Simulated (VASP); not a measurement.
# NbSN (P4/nmm) in VASP: further runs

The runs below take NbSN through relaxation of shape and atoms at fixed volume, single point, with PBE.

All numbers are computed with VASP 6.6.1; they aren't measurements. Logs are shortened: lines on timing, memory, paths and dates and some standing lists are left out, and cuts for length are marked.

## Step 1: The cell of the first run

Symmetry: P4/nmm, No. 129, tetragonal system. The conventional cell has a = 3.610 Å, b = 3.610 Å, c = 6.152 Å, α = 90.00°, β = 90.00°, γ = 90.00°. Within 2.9 Å of Nb (site symmetry 4mm) lie 4 N at 2.13 Å and 5 S at 2.66 to 2.83 Å. S (site symmetry 4mm) has 6 Nb at 2.66 to 3.49 Å and 8 S at 2.93 to 3.61 Å and 4 N at 2.97 Å within 3.7 Å. N (site symmetry -4m2) has 4 Nb at 2.13 Å and 4 N at 2.55 Å within 2.8 Å.

## Step 2: Relaxation of shape and atoms at fixed volume, PBE (13.37 Å³/atom)

The input, INCAR:

```
PREC = Accurate ; ENCUT = 600
EDIFF = 1E-7 ; ISMEAR = 0
SIGMA = 0.1 ; LREAL = False
LASPH = True ; NELM = 100
ALGO = Normal ; ISIF = 4
LWAVE = False ; LCHARG = False
GGA = PE ; IBRION = 2
NSW = 50 ; EDIFFG = -0.01
```

The input, KPOINTS:

```
regular mesh
0
Gamma
  10 10 6
```

The input, POSCAR:

```
NbSN
1.0
    3.6102910826      0.0000000000      0.0000000000
    0.0000000000      3.6102910826      0.0000000000
    0.0000000000      0.0000000000      6.1523431362
Nb S N
2 2 2
Direct
    0.5000000000      0.0000000000      0.1841252355
    0.0000000000      0.5000000000      0.8158747645
    0.5000000000      0.0000000000      0.6164385782
    0.0000000000      0.5000000000      0.3835614218
    0.5000000000      0.5000000000      0.0000000000
    0.0000000000      0.0000000000      0.0000000000
```

Potentials or basis: VASP PAW PBE potentials, release 64 (Nb_sv, S, N).

The run is started by

```sh
cat potpaw_PBE.64/Nb_sv/POTCAR potpaw_PBE.64/S/POTCAR potpaw_PBE.64/N/POTCAR > POTCAR
mpirun -np 1 vasp_std > vasp.out
```

OUTCAR:

```text
PREC = Accurate
   ENCUT = 600
   EDIFF = 1E-7
   ISMEAR = 0
   LREAL = False
   LASPH = True
   NELM = 100
   ISIF = 4
   GGA = PE
   IBRION = 2
   NSW = 50
   EDIFFG = -0.01

 ion  position               nearest neighbor table
   1  0.500  0.000  0.184-   5 2.13   6 2.13   5 2.13   6 2.13   3 2.66   4 2.83   4 2.83   4 2.83
                             4 2.83
   2  0.000  0.500  0.816-   5 2.13   6 2.13   6 2.13   5 2.13   4 2.66   3 2.83   3 2.83   3 2.83
                             3 2.83
   3  0.500  0.000  0.616-   1 2.66   2 2.83   2 2.83   2 2.83   2 2.83
   4  0.000  0.500  0.384-   2 2.66   1 2.83   1 2.83   1 2.83   1 2.83
   5  0.500  0.500  0.000-   1 2.13   2 2.13   1 2.13   2 2.13
   6  0.000  0.000  0.000-   1 2.13   2 2.13   2 2.13   1 2.13

  LATTYP: Found a simple tetragonal cell.
 ALAT       =     3.6102910826
 C/A-ratio  =     1.7041127697

  Lattice vectors:

 A1 = (   3.6102910826,   0.0000000000,   0.0000000000)
 A2 = (   0.0000000000,   3.6102910826,   0.0000000000)
 A3 = (   0.0000000000,   0.0000000000,   6.1523431362)

Analysis of symmetry for initial positions (statically):
=====================================================================
 Subroutine PRICEL returns:
 Original cell was already a primitive cell.

 Routine SETGRP: Setting up the symmetry group for a
 simple tetragonal supercell.

 Subroutine GETGRP returns: Found 16 space group operations
 (whereof  8 operations were pure point group operations)
 out of a pool of 16 trial point group operations.

The static configuration has the point symmetry D_2d.
 The point group associated with its full space group is D_4h.

Analysis of symmetry for dynamics (positions and initial velocities):
=====================================================================
 Subroutine PRICEL returns:
 Original cell was already a primitive cell.

 Routine SETGRP: Setting up the symmetry group for a
 simple tetragonal supercell.

 Subroutine GETGRP returns: Found 16 space group operations
 (whereof  8 operations were pure point group operations)
 out of a pool of 16 trial point group operations.

The dynamic configuration has the point symmetry D_2d.
 The point group associated with its full space group is D_4h.

 Subroutine INISYM returns: Found 16 space group operations
 (whereof  8 operations are pure point group operations),
 and found     1 'primitive' translations

----------------------------------------------------------------------------------------

                                     Primitive cell

  volume of cell :      80.1909

  direct lattice vectors                    reciprocal lattice vectors
     3.610291083  0.000000000  0.000000000     0.276985976  0.000000000  0.000000000
     0.000000000  3.610291083  0.000000000     0.000000000  0.276985976  0.000000000
     0.000000000  0.000000000  6.152343136     0.000000000  0.000000000  0.162539699

  length of vectors
     3.610291083  3.610291083  6.152343136     0.276985976  0.276985976  0.162539699

  position of ions in fractional coordinates (direct lattice)
     0.500000000  0.000000000  0.184125235
     0.000000000  0.500000000  0.815874765
     0.500000000  0.000000000  0.616438578
     0.000000000  0.500000000  0.383561422
     0.500000000  0.500000000  0.000000000
     0.000000000  0.000000000  0.000000000

  ion indices of the primitive-cell ions
   primitive index   ion index
                 1           1
                 2           2
                 3           3
                 4           4
                 5           5
                 6           6

----------------------------------------------------------------------------------------

 KPOINTS: regular mesh

Automatic generation of k-mesh.
 Grid dimensions read from file:
 generate k-points for:   10   10    6

 Generating k-lattice:

  Cartesian coordinates                     Fractional coordinates (reciprocal lattice)
     0.027698598  0.000000000  0.000000000     0.100000000  0.000000000  0.000000000
     0.000000000  0.027698598  0.000000000     0.000000000  0.100000000  0.000000000
     0.000000000  0.000000000  0.027089950     0.000000000  0.000000000  0.166666667

  Length of vectors
     0.027698598  0.027698598  0.027089950

  Shift w.r.t. Gamma in fractional coordinates (k-lattice)
     0.000000000  0.000000000  0.000000000

 Subroutine IBZKPT returns following result:
 ===========================================

 Found     84 irreducible k-points:

 Following reciprocal coordinates:
            Coordinates               Weight
  0.000000  0.000000  0.000000      1.000000
  0.100000  0.000000  0.000000      4.000000
  0.200000  0.000000  0.000000      4.000000
  0.300000  0.000000  0.000000      4.000000
  0.400000  0.000000  0.000000      4.000000
  0.500000  0.000000  0.000000      2.000000
[... 16 lines left out ...]
  0.100000  0.000000  0.166667      8.000000
  0.200000  0.000000  0.166667      8.000000
 [... further k-points ...]
   k-points           NKPTS =     84   k-points in BZ     NKDIM =     84   number of bands    NBANDS=     28
   number of dos      NEDOS =    301   number of ions     NIONS =      6
   total plane-waves  NPLWV =  45000
   dimension x,y,z NGX =    30 NGY =   30 NGZ =   50
   dimension x,y,z NGXF=    60 NGYF=   60 NGZF=  100
   ions per type =               2   2   2
   NGX,Y,Z   is equivalent  to a cutoff of  13.81, 13.81, 13.51 a.u.
   NGXF,Y,Z  is equivalent  to a cutoff of  27.63, 27.63, 27.02 a.u.
 SYSTEM =  unknown system
   PREC   = accura    normal or accurate (medium, high low for compatibility)
   ISTART =      0    job   : 0-new  1-cont  2-samecut
   ICHARG =      2    charge: 1-file 2-atom 10-const
   ISPIN  =      1    spin polarized calculation?
   LNONCOLLINEAR =      F non collinear calculations
   LSORBIT =      F    spin-orbit coupling
   LASPH  =      T    aspherical Exc in radial PAW
   ENCUT  =  600.0 eV  44.10 Ry    6.64 a.u.   7.21  7.21 12.29*2*pi/ulx,y,z
   NELM   =    100;   NELMIN=  2; NELMDL= -5     # of ELM steps
   EDIFF  = 0.1E-06   stopping-criterion for ELM
   LREAL  =      F    real-space projection
   EDIFFG = -.1E-01   stopping-criterion for IOM
   NSW    =     50    number of steps for IOM
   IBRION =      2    ionic relax: 0-MD 1-quasi-New 2-CG
   NFREE  =      1    steps in history (QN), initial steepest desc. (CG)
   ISIF   =      4    stress and relaxation
   ISYM   =      2    0-nonsym 1-usesym 2-fastsym
   POTIM  = 0.5000    time-step for ionic-motion
   TEBEG  =    0.0;   TEEND  =   0.0 temperature during run
   PSTRESS=    0.0 pullay stress
   NELECT =      48.0000    total number of electrons
   NUPDOWN=      -1.0000    fix difference up-down
   EMIN   =  10.00;   EMAX   =-10.00  energy-range for DOS
   EFERMI =   0.00;   METHOD = LEGACY
   ISMEAR =     0;   SIGMA  =   0.10  broadening in eV -4-tet -1-fermi 0-gaus
   EFERMI_NEDOS =   21; number of points for ismear=-14 and -15
   IALGO  =     38    algorithm
   IMIX   =      4    mixing-type and parameters
     AMIX     =   0.40;   BMIX     =  1.00
     AMIX_MAG =   1.60;   BMIX_MAG =  1.00
  volume/ion in A,a.u.               =      13.37        90.19
  Fermi-wavevector in a.u.,A,eV,Ry     =   1.379686  2.607228 25.899144  1.903533
  Thomas-Fermi vector in A             =   2.504633
   LORBIT       =      0    0 simple, 1 ext, 2 COOP (PROOUT), +10 PAW based schemes
   GGA     = PE    functional components
   LHFCALC =     F    Hartree Fock is set to
   AEXX    =    0.0000 exact exchange contribution
   IVDW    =     0    specifies the selected vdW correction
   LEPSILON=     F    determine dielectric tensor
   LRPA    =     F    only Hartree local field effects (RPA)
 conjugate gradient relaxation of ions
 non-spin polarized calculation
 Gauss-broadening in eV      SIGMA  =   0.10
  energy-cutoff  :      600.00
  volume of cell :       80.19
 maximum number of plane-waves:      2704
 NGX is ok and might be reduce to    30
   NGX = 15   NGY = 15   NGZ = 25

--------------------------------------- Ionic step        1  -------------------------------------------

 number of electron      47.9999993 magnetization

 Free energy of the ion-electron system (eV)
  ---------------------------------------------------
  ext. energy  EPLUGINS =         0.00000000
  ---------------------------------------------------
  free energy    TOTEN  =       -49.98228966 eV

  energy without entropy =      -49.97912126  energy(sigma->0) =      -49.98070546

------------------------ aborting loop because EDIFF is reached ----------------------------------------

  FORCE on cell =-STRESS in cart. coord.  units (eV):
  Direction    XX          YY          ZZ          XY          YZ          ZX
  --------------------------------------------------------------------------------------
  -------------------------------------------------------------------------------------
  Total       -3.0755508     -3.0755508     -3.1421874      0.0000000     -0.0000000      0.0000000
  in kB      -61.4481066    -61.4481066    -62.7794751      0.0000000     -0.0000000      0.0000000
  external PRESSURE =     -61.8918961 kB  Pullay stress =       0.0000000 kB
[... 145 lines left out ...]
  energy  without entropy=      -49.9831267299  energy(sigma->0) =      -49.98467101

--------------------------------------- Ionic step        5  -------------------------------------------

 number of electron      47.9999993 magnetization

 Free energy of the ion-electron system (eV)
  ---------------------------------------------------
  ext. energy  EPLUGINS =         0.00000000
  ---------------------------------------------------
  free energy    TOTEN  =       -49.98624610 eV

  energy without entropy =      -49.98315345  energy(sigma->0) =      -49.98469977

 E-fermi :   9.6703     XC(G=0): -11.9294

 val. band max:        9.6587466991   @ k =   0.0000   0.0000   0.1667
 cond. band min:       9.6703099211   @ k =   0.1000   0.0000   0.3333
 fundamental gap:      0.0115632220
 Fermi energy:         9.6702931076

 k-point     1 :       0.0000    0.0000    0.0000
  band No.  band energies     occupation
      1     -46.5864      2.00000
      2     -46.5539      2.00000
      3     -22.7424      2.00000
      4     -22.6011      2.00000
      5     -22.6011      2.00000
      6     -22.4992      2.00000
[... 733 lines left out ...]
     27      11.2237      0.00000
     28      11.6124      0.00000

 [... further k-points ...]

------------------------ aborting loop because EDIFF is reached ----------------------------------------

  FORCE on cell =-STRESS in cart. coord.  units (eV):
  Direction    XX          YY          ZZ          XY          YZ          ZX
  --------------------------------------------------------------------------------------
  -------------------------------------------------------------------------------------
  Total       -2.8255383     -2.8255383     -2.8435771      0.0000000      0.0000000      0.0000000
  in kB      -56.4529696    -56.4529696    -56.8133765      0.0000000      0.0000000      0.0000000
  external PRESSURE =     -56.5731053 kB  Pullay stress =       0.0000000 kB
[... 21 lines left out ...]
  FREE ENERGIE OF THE ION-ELECTRON SYSTEM (eV)
  ---------------------------------------------------
  free  energy   TOTEN  =       -49.9862460978 eV

  energy  without entropy=      -49.9831534483  energy(sigma->0) =      -49.98469977

 reached required accuracy - stopping structural energy minimisation
```

It took 6.6 min on 1 thread of Intel Xeon 6975P-C (Granite Rapids), shared host; peak memory 0.35 GiB.

What came out:

```
Free energy                  : -49.9862 eV
Energy gained by relaxing    : 0.7 meV/atom
Ionic steps                  : 5
Pressure after relaxing      : -5.7 GPa
Largest force after relaxing : 0.009 eV/Å
Band gap on the k mesh       : zero (bands 24 and 25 overlap by 0.27 eV)
```

Forces on the atoms (eV/Å):
```
Nb   0.000  0.000  0.007
Nb   0.000  0.000 -0.007
S    0.000  0.000 -0.009
S    0.000  0.000  0.009
N    0.000  0.000  0.000
N    0.000  0.000  0.000
```

The path:
```tsv
step	energy change (eV)	largest force (eV/Å)	pressure (GPa)	volume (Å³)
1	0.0000	0.3139	-6.19	80.19
2	-0.0037	0.0679	-5.55	80.19
3	-0.0039	0.0193	-5.67	80.19
4	-0.0039	0.0198	-5.66	80.19
5	-0.0040	0.0093	-5.66	80.19
```

Final structure:
```
Nb S N
1.0
     3.61116    0.00000    0.00000
     0.00000    3.61116    0.00000
     0.00000    0.00000    6.14937
Nb S N
2 2 2
Cartesian
  1.8056 0.0000 1.1195
  0.0000 1.8056 5.0299
  1.8056 0.0000 3.7898
  0.0000 1.8056 2.3596
  1.8056 1.8056 0.0000
  0.0000 0.0000 0.0000
```

## Step 3: Relaxation of shape and atoms at fixed volume, PBE (13.75 Å³/atom)

This run uses another cell than the first one, of 13.75 Å³/atom.

The input, INCAR:

```
ALGO = Normal
EDIFF = 1E-6
EDIFFG = -0.01
ENCUT = 600
GGA = PE
IBRION = 2
ISIF = 4
ISMEAR = 0
LASPH = True
LCHARG = False
LREAL = False
LWAVE = False
NELM = 100
NSW = 50
PREC = Accurate
SIGMA = 0.1
```

The input, KPOINTS:

```
k-points
0
Gamma
  10 10 6
```

The input, POSCAR:

```
NbSN
1.0
    3.6461375324      0.0000000000      0.0000000000
    0.0000000000      3.6461375324      0.0000000000
    0.0000000000      0.0000000000      6.2076544651
Nb S N
2 2 2
Direct
    0.5000000000      0.0000000000      0.1821989952
    0.0000000000      0.5000000000      0.8178010048
    0.5000000000      0.0000000000      0.6162702896
    0.0000000000      0.5000000000      0.3837297104
    0.5000000000      0.5000000000      0.0000000000
    0.0000000000      0.0000000000      0.0000000000
```

Potentials or basis: VASP PAW PBE potentials, release 64 (Nb_sv, S, N).

The run is started by

```sh
cat potpaw_PBE.64/Nb_sv/POTCAR potpaw_PBE.64/S/POTCAR potpaw_PBE.64/N/POTCAR > POTCAR
mpirun -np 1 vasp_std > vasp.out
```

It took 5.1 min on 1 thread of Intel Xeon 6975P-C (Granite Rapids), shared host; peak memory 0.36 GiB.

The run converged. Its results:

```
Free energy                  : -49.8725 eV
Energy gained by relaxing    : 0.7 meV/atom
Ionic steps                  : 5
Pressure after relaxing      : -10.1 GPa
Largest force after relaxing : 0.005 eV/Å
Band gap on the k mesh       : zero (bands 24 and 25 overlap by 0.28 eV)
```

Forces on the atoms (eV/Å):
```
Nb   0.000  0.000  0.005
Nb   0.000  0.000 -0.005
S    0.000  0.000 -0.005
S    0.000  0.000  0.005
N    0.000  0.000  0.000
N    0.000  0.000  0.000
```

The path:
| step | energy change (eV) | largest force (eV/Å) | pressure (GPa) | volume (Å³) |
| --- | --- | --- | --- | --- |
| 1 | 0.0000 | 0.3109 | -10.66 | 82.53 |
| 2 | -0.0041 | 0.0396 | -10.07 | 82.53 |
| 3 | -0.0042 | 0.0134 | -10.13 | 82.53 |
| 4 | -0.0042 | 0.0136 | -10.11 | 82.53 |
| 5 | -0.0042 | 0.0054 | -10.12 | 82.53 |

Final structure:
```
Nb S N
1.0
     3.64607    0.00000    0.00000
     0.00000    3.64607    0.00000
     0.00000    0.00000    6.20787
Nb S N
2 2 2
Cartesian
  1.8230 0.0000 1.1174
  0.0000 1.8230 5.0904
  1.8230 0.0000 3.8250
  0.0000 1.8230 2.3829
  1.8230 1.8230 0.0000
  0.0000 0.0000 0.0000
```

Levels at points of the mesh, in eV from the Fermi level:
```tsv
k point	band 21	band 22	band 23	band 24	band 25	band 26	band 27	band 28
(0.00, 0.00, 0.00)	-2.60	-2.36	-0.21	0.12	0.12	0.86	1.19	1.54
(0.50, 0.00, 0.00)	-2.57	-2.57	-1.33	-1.33	0.90	0.90	1.60	1.60
(0.50, 0.50, 0.00)	-2.30	-2.30	-1.94	-1.94	0.95	0.95	2.75	2.76
(0.00, 0.00, 0.50)	-1.30	-1.27	-0.71	-0.71	-0.15	0.77	0.79	1.83
(0.50, 0.00, 0.50)	-1.97	-1.97	-1.08	-1.08	0.96	0.96	1.30	1.30
(0.50, 0.50, 0.50)	-2.36	-2.36	-2.30	-2.30	1.57	1.57	2.22	2.22
```

## Step 4: Single point, PBE

This run uses another cell than the first one, of 13.17 Å³/atom.

The input, INCAR:

```
PREC = Accurate
ENCUT = 520
EDIFF = 1E-6
ISMEAR = 0
SIGMA = 0.1
LREAL = False
LASPH = True
NELM = 100
ALGO = Normal
ISIF = 2
LWAVE = False
LCHARG = False
GGA = PE
NBANDS = 33
```

The input, KPOINTS:

```
regular mesh
0
Gamma
  6 6 4
```

The input, POSCAR:

```
NbSN
1.0
    3.5921760000      0.0000000000      0.0000000000
    0.0000000000      3.5921760000      0.0000000000
    0.0000000000      0.0000000000      6.1223160000
Nb S N
2 2 2
Direct
    0.5000000000      0.0000000000      0.1860820000
    0.0000000000      0.5000000000      0.8139180000
    0.5000000000      0.0000000000      0.6164600000
    0.0000000000      0.5000000000      0.3835400000
    0.5000000000      0.5000000000      0.0000000000
    0.0000000000      0.0000000000      0.0000000000
```

The run is started by

```sh
cat potpaw_PBE.64/Nb_sv/POTCAR potpaw_PBE.64/S/POTCAR potpaw_PBE.64/N/POTCAR > POTCAR
mpirun -np 1 vasp_std > vasp.out
```

Run time: 49 s. Hardware: 1 thread of AMD EPYC 9R45 (Zen 5), shared host; peak memory 0.18 GiB.

It converged, with:

```yaml
Free_energy: -50.0012 eV
Pressure: -3.8 GPa
Largest_force: 0.492 eV/Å
Band_gap_on_the_k_mesh: zero (bands 24 and 25 overlap by 0.22 eV)
```

Forces in eV/Å, atoms in the order of the input:
```
Nb   0.000  0.000 -0.492
Nb   0.000  0.000  0.492
S    0.000  0.000  0.020
S    0.000  0.000 -0.020
N    0.000  0.000  0.000
N    0.000  0.000  0.000
```

Stress tensor (GPa, compression positive):
```
-3.74  0.00  0.00
 0.00 -3.74  0.00
 0.00  0.00 -3.95
```

Levels at points of the mesh, in eV from the Fermi level:
```tsv
k point	band 22	band 23	band 24	band 25	band 26	band 27
(0.00, 0.00, 0.00)	-2.42	-0.14	0.11	0.11	0.87	0.90
(0.50, 0.00, 0.00)	-2.85	-1.41	-1.41	1.07	1.07	1.64
(0.50, 0.50, 0.00)	-2.13	-2.07	-2.07	1.19	1.19	2.93
(0.00, 0.00, 0.50)	-1.16	-0.81	-0.81	-0.06	0.75	0.82
(0.50, 0.00, 0.50)	-2.15	-1.23	-1.23	0.95	0.95	1.44
(0.50, 0.50, 0.50)	-2.39	-2.06	-2.06	1.69	1.69	2.45
```

Caveat: the cell stands under tension.

(Part 1 of 2 ends here.)

The gap in the log of VASP goes by the Fermi energy; the results here count the filled bands.